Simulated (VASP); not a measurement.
# SrAl15O24 (a cell with a defect) in VASP: single point with PBE

Aim: the single point of SrAl15O24 (a cell with a defect) with PBE.

Program: VASP 6.6.1. These are calculated values, not measurements. Logs are shortened: lines on timing, memory, paths and dates and some standing lists are left out, and cuts for length are marked.

## Step 1: The cell of the first run

The cell holds a defect, 40 atoms: a = 6.999 Å, b = 6.999 Å, c = 6.999 Å, α = 85.72°, β = 85.72°, γ = 85.72°.

## Step 2: Single point, PBE, collinear spin

The input, INCAR:

```
PREC     = Accurate       # precision mode
ENCUT    = 910            # plane-wave cutoff, eV
EDIFF    = 1E-6           # SCF threshold, eV
ISMEAR   = -1             # smearing method
SIGMA    = 0.01           # smearing width, eV
LREAL    = Auto         
LASPH    = True           # aspherical terms in the spheres
NELM     = 200            # most SCF steps
ALGO     = Normal         # electronic algorithm
ISIF     = 2              # what is computed and relaxed
LWAVE    = False          # write WAVECAR
LCHARG   = False          # write CHGCAR
ISPIN    = 2              # spin polarisation
MAGMOM   = 1 0 0 0 0 0 0 0 0 0 0 0 0 0 0 0 0 0 0 0 0 0 0 0 0 0 0 0 0 0 0 0 0 0 0 0 0 0 0 0 # initial moments
LORBIT   = 11             # projections on sites
GGA      = PE             # functional
NBANDS   = 130            # bands
GGA_COMPAT= False
```

The input, KPOINTS:

```
Automatic mesh
0
Gamma
  3 3 3
```

The input, POSCAR:

```
SrAl15O24
1.0
   -4.7605000000     -2.7484759565      4.3318666667
    4.7605000000     -2.7484759565      4.3318666667
    0.0000000000      5.4969519129      4.3318666667
Sr Al O
1 15 24
Direct
    0.3930877033      0.3930877033      0.3930877033
    0.8527251478      0.8549256779      0.3497270629
    0.8549256779      0.3497270629      0.8527251478
    0.3497270629      0.8527251478      0.8549256779
    0.1599360597      0.1599360597      0.1599360597
    0.6539567375      0.6551408238      0.1373163609
    0.6551408238      0.1373163609      0.6539567375
    0.1373163609      0.6539567375      0.6551408238
    0.6474161804      0.6474161804      0.6474161804
    0.1451601359      0.1426314496      0.6514142572
    0.1426314496      0.6514142572      0.1451601359
    0.6514142572      0.1451601359      0.1426314496
    0.8506865324      0.8506865324      0.8506865324
    0.3479948081      0.3530906610      0.8601275951
    0.3530906610      0.8601275951      0.3479948081
    0.8601275951      0.3479948081      0.3530906610
    0.5877698333      0.3999506394      0.7376190617
    0.0940400559      0.9002133428      0.7501195392
    0.0872450041      0.4095365715      0.2408644321
    0.6032164117      0.9046251992      0.2474864132
    0.7376190617      0.5877698333      0.3999506394
    0.2408644321      0.0872450041      0.4095365715
    0.2474864132      0.6032164117      0.9046251992
    0.7501195392      0.0940400559      0.9002133428
    0.3999506394      0.7376190617      0.5877698333
    0.9046251992      0.2474864132      0.6032164117
    0.9002133428      0.7501195392      0.0940400559
    0.4095365715      0.2408644321      0.0872450041
    0.4019825291      0.6470638201      0.2055290644
    0.9153860651      0.0908344697      0.2389715548
    0.8945555883      0.5961563822      0.7548785597
    0.4028288944      0.0931066176      0.7406827571
    0.2055290644      0.4019825291      0.6470638201
    0.7548785597      0.8945555883      0.5961563822
    0.7406827571      0.4028288944      0.0931066176
    0.2389715548      0.9153860651      0.0908344697
    0.6470638201      0.2055290644      0.4019825291
    0.0931066176      0.7406827571      0.4028288944
    0.0908344697      0.2389715548      0.9153860651
    0.5961563822      0.7548785597      0.8945555883
```

Potentials or basis: VASP PAW PBE potentials, release 64 (Sr_sv, Al, O_h).

Command:

```sh
> cat potpaw_PBE.64/Sr_sv/POTCAR potpaw_PBE.64/Al/POTCAR potpaw_PBE.64/O_h/POTCAR > POTCAR
> mpirun -np 1 vasp_std > vasp.out
```

OUTCAR:

```text
PREC = Accurate
   ENCUT = 910
   EDIFF = 1E-6
   ISMEAR = -1
   LREAL = Auto
   LASPH = True
   NELM = 200
   ISIF = 2
   ISPIN = 2
   LORBIT = 11
   GGA = PE

 ion  position               nearest neighbor table
   1  0.393  0.393  0.393-  33 2.13  29 2.13  37 2.13  28 2.45  19 2.45  22 2.45  17 2.86  25 2.86
                            21 2.86  12 2.98  11 2.98  10 2.98   5 3.03   8 3.07   7 3.07   6 3.07
   2  0.853  0.855  0.350-  30 1.84  34 1.84  38 1.86  20 1.93  27 1.98  21 2.09   6 2.65  11 2.76
                            12 2.77   9 2.82   7 3.18   8 3.21   5 3.28
   3  0.855  0.350  0.853-  39 1.84  31 1.84  35 1.86  26 1.93  24 1.98  17 2.09   7 2.65  12 2.76
                            10 2.77   9 2.82   8 3.18   6 3.21   5 3.28
   4  0.350  0.853  0.855-  36 1.84  40 1.84  32 1.86  23 1.93  18 1.98  25 2.09   8 2.65  10 2.76
                            11 2.77   9 2.82   6 3.18   7 3.21   5 3.28
   5  0.160  0.160  0.160-  39 1.85  36 1.85  30 1.85  22 1.90  19 1.90  28 1.90  14 2.72  16 2.72
                            15 2.72   1 3.03   3 3.28   4 3.28   2 3.28
   6  0.654  0.655  0.137-  29 1.80  40 1.85  35 1.86  27 1.89  20 1.96  21 1.98   2 2.65  13 2.69
                            15 2.84  16 2.89   1 3.07   4 3.18   3 3.21
   7  0.655  0.137  0.654-  37 1.80  34 1.85  32 1.86  24 1.89  26 1.96  17 1.98   3 2.65  13 2.69
                            16 2.84  14 2.89   1 3.07   2 3.18   4 3.21
   8  0.137  0.654  0.655-  33 1.80  31 1.85  38 1.86  18 1.89  23 1.96  25 1.98   4 2.65  13 2.69
                            14 2.84  15 2.89   1 3.07   3 3.18   2 3.21
   9  0.647  0.647  0.647-  21 1.86  25 1.86  17 1.86  40 1.94  31 1.94  34 1.94  13 2.64   2 2.82
                             4 2.82   3 2.82  15 3.25  16 3.25  14 3.25   1 3.31
  10  0.145  0.143  0.651-  26 1.83  22 1.83  18 1.83  33 1.89  32 1.95  39 2.01  14 2.69   4 2.76
                             3 2.77   1 2.98  13 3.18  16 3.19  15 3.21
  11  0.143  0.651  0.145-  23 1.83  19 1.83  27 1.83  29 1.89  38 1.95  36 2.01  15 2.69   2 2.76
                             4 2.77   1 2.98  13 3.18  14 3.19  16 3.21
  12  0.651  0.145  0.143-  20 1.83  28 1.83  24 1.83  37 1.89  35 1.95  30 2.01  16 2.69   3 2.76
                             2 2.77   1 2.98  13 3.18  15 3.19  14 3.21
  13  0.851  0.851  0.851-  27 1.84  24 1.84  18 1.84  34 1.95  31 1.95  40 1.95   9 2.64   6 2.69
                             7 2.69   8 2.69  11 3.18  12 3.18  10 3.18
  14  0.348  0.353  0.860-  28 1.79  33 1.85  17 1.87  23 1.88  39 2.02  32 2.06  10 2.69   5 2.72
                             8 2.84   7 2.89  11 3.19  12 3.21   9 3.25   1 3.25   1 3.80
  15  0.353  0.860  0.348-  22 1.79  29 1.85  25 1.87  20 1.88  36 2.02  38 2.06  11 2.69   5 2.72
                             6 2.84   8 2.89  12 3.19  10 3.21   9 3.25   1 3.25   1 3.80
  16  0.860  0.348  0.353-  19 1.79  37 1.85  21 1.87  26 1.88  30 2.02  35 2.06  12 2.69   5 2.72
                             7 2.84   6 2.89  10 3.19  11 3.21   9 3.25   1 3.25   1 3.80
  17  0.588  0.400  0.738-   9 1.86  14 1.87   7 1.98   3 2.09   1 2.86
  18  0.094  0.900  0.750-  10 1.83  13 1.84   8 1.89   4 1.98
  19  0.087  0.410  0.241-  16 1.79  11 1.83   5 1.90   1 2.45
[... 7 lines left out ...]
  27  0.900  0.750  0.094-  11 1.83  13 1.84   6 1.89   2 1.98
  28  0.410  0.241  0.087-  14 1.79  12 1.83   5 1.90   1 2.45
  29  0.402  0.647  0.206-   6 1.80  15 1.85  11 1.89   1 2.13
  30  0.915  0.091  0.239-   2 1.84   5 1.85  12 2.01  16 2.02
  31  0.895  0.596  0.755-   3 1.84   8 1.85   9 1.94  13 1.95
  32  0.403  0.093  0.741-   4 1.86   7 1.86  10 1.95  14 2.06   1 3.09
  33  0.206  0.402  0.647-   8 1.80  14 1.85  10 1.89   1 2.13
  34  0.755  0.895  0.596-   2 1.84   7 1.85   9 1.94  13 1.95
  35  0.741  0.403  0.093-   3 1.86   6 1.86  12 1.95  16 2.06   1 3.09
  36  0.239  0.915  0.091-   4 1.84   5 1.85  11 2.01  15 2.02
  37  0.647  0.206  0.402-   7 1.80  16 1.85  12 1.89   1 2.13
  38  0.093  0.741  0.403-   2 1.86   8 1.86  11 1.95  15 2.06   1 3.09
  39  0.091  0.239  0.915-   3 1.84   5 1.85  10 2.01  14 2.02
  40  0.596  0.755  0.895-   4 1.84   6 1.85   9 1.94  13 1.95

  LATTYP: Found a trigonal (rhomboedric) cell.
 ALAT       =     6.9986819582
 COS(alpha) =     0.0746572682

  Lattice vectors:

 A1 = (  -4.7605000000,  -2.7484759565,   4.3318666667)
 A2 = (   4.7605000000,  -2.7484759565,   4.3318666667)
 A3 = (   0.0000000000,   5.4969519129,   4.3318666667)

Analysis of symmetry for initial positions (statically):
=====================================================================
 Subroutine PRICEL returns:
 Original cell was already a primitive cell.

 Routine SETGRP: Setting up the symmetry group for a
 trigonal (rhombohedral) supercell.

 Subroutine GETGRP returns: Found  3 space group operations
 (whereof  3 operations were pure point group operations)
 out of a pool of 12 trial point group operations.

The static configuration has the point symmetry C_3 .

Analysis of symmetry for dynamics (positions and initial velocities):
=====================================================================
 Subroutine PRICEL returns:
 Original cell was already a primitive cell.

[... 180 lines left out ...]
   EDIFFG = 0.1E-04   stopping-criterion for IOM
   NSW    =      0    number of steps for IOM
   IBRION =     -1    ionic relax: 0-MD 1-quasi-New 2-CG
   NFREE  =      0    steps in history (QN), initial steepest desc. (CG)
   ISIF   =      2    stress and relaxation
   ISYM   =      2    0-nonsym 1-usesym 2-fastsym
   POTIM  = 0.5000    time-step for ionic-motion
   TEBEG  =    0.0;   TEEND  =   0.0 temperature during run
   PSTRESS=    0.0 pullay stress
   NELECT =     199.0000    total number of electrons
   NUPDOWN=      -1.0000    fix difference up-down
   EMIN   =  10.00;   EMAX   =-10.00  energy-range for DOS
   EFERMI =   0.00;   METHOD = LEGACY
   ISMEAR =    -1;   SIGMA  =   0.01  broadening in eV -4-tet -1-fermi 0-gaus
   EFERMI_NEDOS =   21; number of points for ismear=-14 and -15
   IALGO  =     38    algorithm
   IMIX   =      4    mixing-type and parameters
     AMIX     =   0.40;   BMIX     =  1.00
     AMIX_MAG =   1.60;   BMIX_MAG =  1.00
  volume/ion in A,a.u.               =       8.50        57.37
  Fermi-wavevector in a.u.,A,eV,Ry     =   1.369311  2.587623 25.511112  1.875014
  Thomas-Fermi vector in A             =   2.495198
   LORBIT       =     11    0 simple, 1 ext, 2 COOP (PROOUT), +10 PAW based schemes
   GGA     = PE    functional components
   LHFCALC =     F    Hartree Fock is set to
   AEXX    =    0.0000 exact exchange contribution
   IVDW    =     0    specifies the selected vdW correction
   LEPSILON=     F    determine dielectric tensor
   LRPA    =     F    only Hartree local field effects (RPA)
 spin polarized calculation
  energy-cutoff  :      910.00
  volume of cell :      340.07
 maximum number of plane-waves:     21213
 NGX is ok and might be reduce to    70
   NGX = 35   NGY = 35   NGZ = 35

 number of electron     198.9999988 magnetization       1.0001277

 Free energy of the ion-electron system (eV)
  ---------------------------------------------------
  ext. energy  EPLUGINS =         0.00000000
  ---------------------------------------------------
  free energy    TOTEN  =      -289.94504828 eV

  energy without entropy =     -289.94220350  energy(sigma->0) =     -289.94362589

 E-fermi :   7.2743     XC(G=0): -11.7970

 val. band max:        7.1771984128   @ k =  -0.3333   0.3333   0.3333
 cond. band min:       7.2820962539   @ k =  -0.3333   0.3333   0.0000
 fundamental gap:      0.1048978411
 Fermi energy:         7.2743066509

 spin component 1

 k-point     1 :       0.0000    0.0000    0.0000
  band No.  band energies     occupation
      1     -24.0052      1.00000
      2     -12.7208      1.00000
      3     -11.8920      1.00000
      4     -11.8920      1.00000
      5     -11.4284      1.00000
      6     -11.0789      1.00000
[... 673 lines left out ...]
    110      16.5397      0.00000
    111      16.6143      0.00000
 Fermi energy:         7.2743066509

 spin component 2

 k-point     1 :       0.0000    0.0000    0.0000
  band No.  band energies     occupation
      1     -23.9653      1.00000
      2     -12.6790      1.00000
      3     -11.7779      1.00000
      4     -11.7779      1.00000
      5     -11.3666      1.00000
      6     -11.0206      1.00000
[... 673 lines left out ...]
    110      16.5601      0.00000
    111      16.6318      0.00000
 [bands above 111 left out]

------------------------ aborting loop because EDIFF is reached ----------------------------------------

  FORCE on cell =-STRESS in cart. coord.  units (eV):
  Direction    XX          YY          ZZ          XY          YZ          ZX
  --------------------------------------------------------------------------------------
  -------------------------------------------------------------------------------------
  Total       43.4210672     43.4210672     30.6763189     -0.0000002     -0.0000000     -0.0000000
  in kB      204.5691936    204.5691936    144.5250019     -0.0000007     -0.0000000     -0.0000000
  external PRESSURE =     184.5544630 kB  Pullay stress =       0.0000000 kB

 VOLUME and BASIS-vectors are now :
 -----------------------------------------------------------------------------
  energy-cutoff  :      910.00
  volume of cell :      340.07
      direct lattice vectors                 reciprocal lattice vectors
    -4.760500000 -2.748475957  4.331866667    -0.105030984 -0.060639667  0.076949121
     4.760500000 -2.748475957  4.331866667     0.105030984 -0.060639667  0.076949121
     0.000000000  5.496951913  4.331866667     0.000000000  0.121279334  0.076949121

 POSITION                                       TOTAL-FORCE (eV/Angst)
 -----------------------------------------------------------------------------------
      0.00000     -0.00000      5.10841        -0.000000      0.000000     -0.008334
      0.01048     -2.77100      8.91229         0.001623     -0.006199     -0.002636
     -2.40500      1.37643      8.91229        -0.006180      0.001694     -0.002636
      2.39452      1.39457      8.91229         0.004557      0.004505     -0.002636
      0.00000     -0.00000      2.07847        -0.000000      0.000000     -0.003531
      0.00564     -2.84320      6.26567        -0.012547     -0.019326      0.011422
[... 32 lines left out ...]
      0.70521      4.12537      5.39401        -0.002843     -0.003952     -0.001783
      0.75560      1.20404      9.72760         0.003270     -0.007427     -0.008529
 -----------------------------------------------------------------------------------
    total drift:                                0.000000      0.000000      0.001182

  FREE ENERGIE OF THE ION-ELECTRON SYSTEM (eV)
  ---------------------------------------------------
  free  energy   TOTEN  =      -289.9450482841 eV

  energy  without entropy=     -289.9422035016  energy(sigma->0) =     -289.94362589

 total charge

# of ion       s       p       d       tot
------------------------------------------
    1        2.045   5.891   0.511   8.448
    2        0.313   0.401   0.000   0.714
    3        0.313   0.401   0.000   0.714
    4        0.313   0.401   0.000   0.714
    5        0.320   0.432   0.000   0.752
    6        0.317   0.424   0.000   0.741
[... 32 lines left out ...]
   39        1.029   2.402   0.000   3.431
   40        1.020   2.430   0.000   3.450
--------------------------------------------------
tot         31.343  70.243   0.511 102.097

 magnetization (x)

# of ion       s       p       d       tot
------------------------------------------
    1       -0.001   0.029   0.016   0.044
    2       -0.000  -0.000   0.000  -0.001
    3       -0.000  -0.000   0.000  -0.001
    4       -0.000  -0.000   0.000  -0.001
    5       -0.002   0.002   0.000   0.000
    6       -0.000  -0.001   0.000  -0.001
[... 32 lines left out ...]
   39        0.002   0.080   0.000   0.082
   40        0.000   0.003   0.000   0.003
--------------------------------------------------
tot          0.006   0.619   0.016   0.642
```

Wall time 42 min (1 thread of Intel Xeon Platinum 8259CL at 2.50GHz (Skylake/Cascade Lake), shared host); peak memory 1.4 GiB.

What came out:

```
Free energy                                           : -289.9450 eV
Pressure                                              : 18.5 GPa
Largest force                                         : 0.151 eV/Å
Band gap on the k mesh                                : zero (filled and empty bands overlap)
Net moment                                            : 1.00 μB per cell
Site moments                                          : Sr +0.04; Al -0.00, +0.00 (each value once); O +0.00, +0.01, +0.09, +0.08 (each value once) μB
Valence electrons inside the program's atomic spheres : Sr 8.45; Al 0.71, 0.75, 0.74, 0.72, 0.73 (each value once); O 3.43, 3.45, 3.44, 3.47 (each value once)
```

Forces in eV/Å, atoms in the order of the input:
```
Sr   0.000  0.000 -0.008
Al   0.002 -0.006 -0.003
Al  -0.006  0.002 -0.003
Al   0.005  0.005 -0.003
Al   0.000  0.000 -0.004
Al  -0.013 -0.019  0.011
Al  -0.010  0.021  0.011
Al   0.023 -0.001  0.011
Al   0.000  0.000  0.005
Al  -0.003  0.014  0.001
Al   0.014 -0.004  0.001
Al  -0.011 -0.010  0.001
Al   0.000  0.000  0.011
Al   0.007  0.007  0.005
Al   0.003 -0.009  0.005
Al  -0.009  0.002  0.005
O    0.006  0.000  0.002
O   -0.009  0.000 -0.007
O    0.017  0.001 -0.028
O    0.002  0.015  0.003
O   -0.003  0.005  0.002
O   -0.010  0.015 -0.028
O   -0.014 -0.006  0.003
O    0.005 -0.008 -0.007
O   -0.003 -0.005  0.002
O    0.012 -0.009  0.003
O    0.004  0.008 -0.007
O   -0.008 -0.016 -0.028
O    0.088 -0.121  0.024
O    0.005  0.000 -0.002
O    0.005  0.007 -0.009
O   -0.008 -0.010  0.000
O    0.060  0.137  0.024
O   -0.008  0.001 -0.009
O    0.012 -0.002  0.000
O   -0.002  0.004 -0.002
O   -0.149 -0.016  0.024
O   -0.004  0.012  0.000
O   -0.003 -0.004 -0.002
O    0.003 -0.007 -0.009
```

Levels at points of the mesh, in eV from the Fermi level:
Spin up:
```csv
k point,band 98,band 99,band 100,band 101,band 102,band 103
"(0.00, 0.00, 0.00)",-0.43,-0.29,-0.29,5.73,8.12,8.16
```
Spin down:
```
           k point  band 97  band 98  band 99  band 100  band 101  band 102
(0.00, 0.00, 0.00)    -0.74    -0.38     0.07      0.07      5.75      8.13
```

The gap in the log of VASP goes by the Fermi energy; the results here count the filled bands.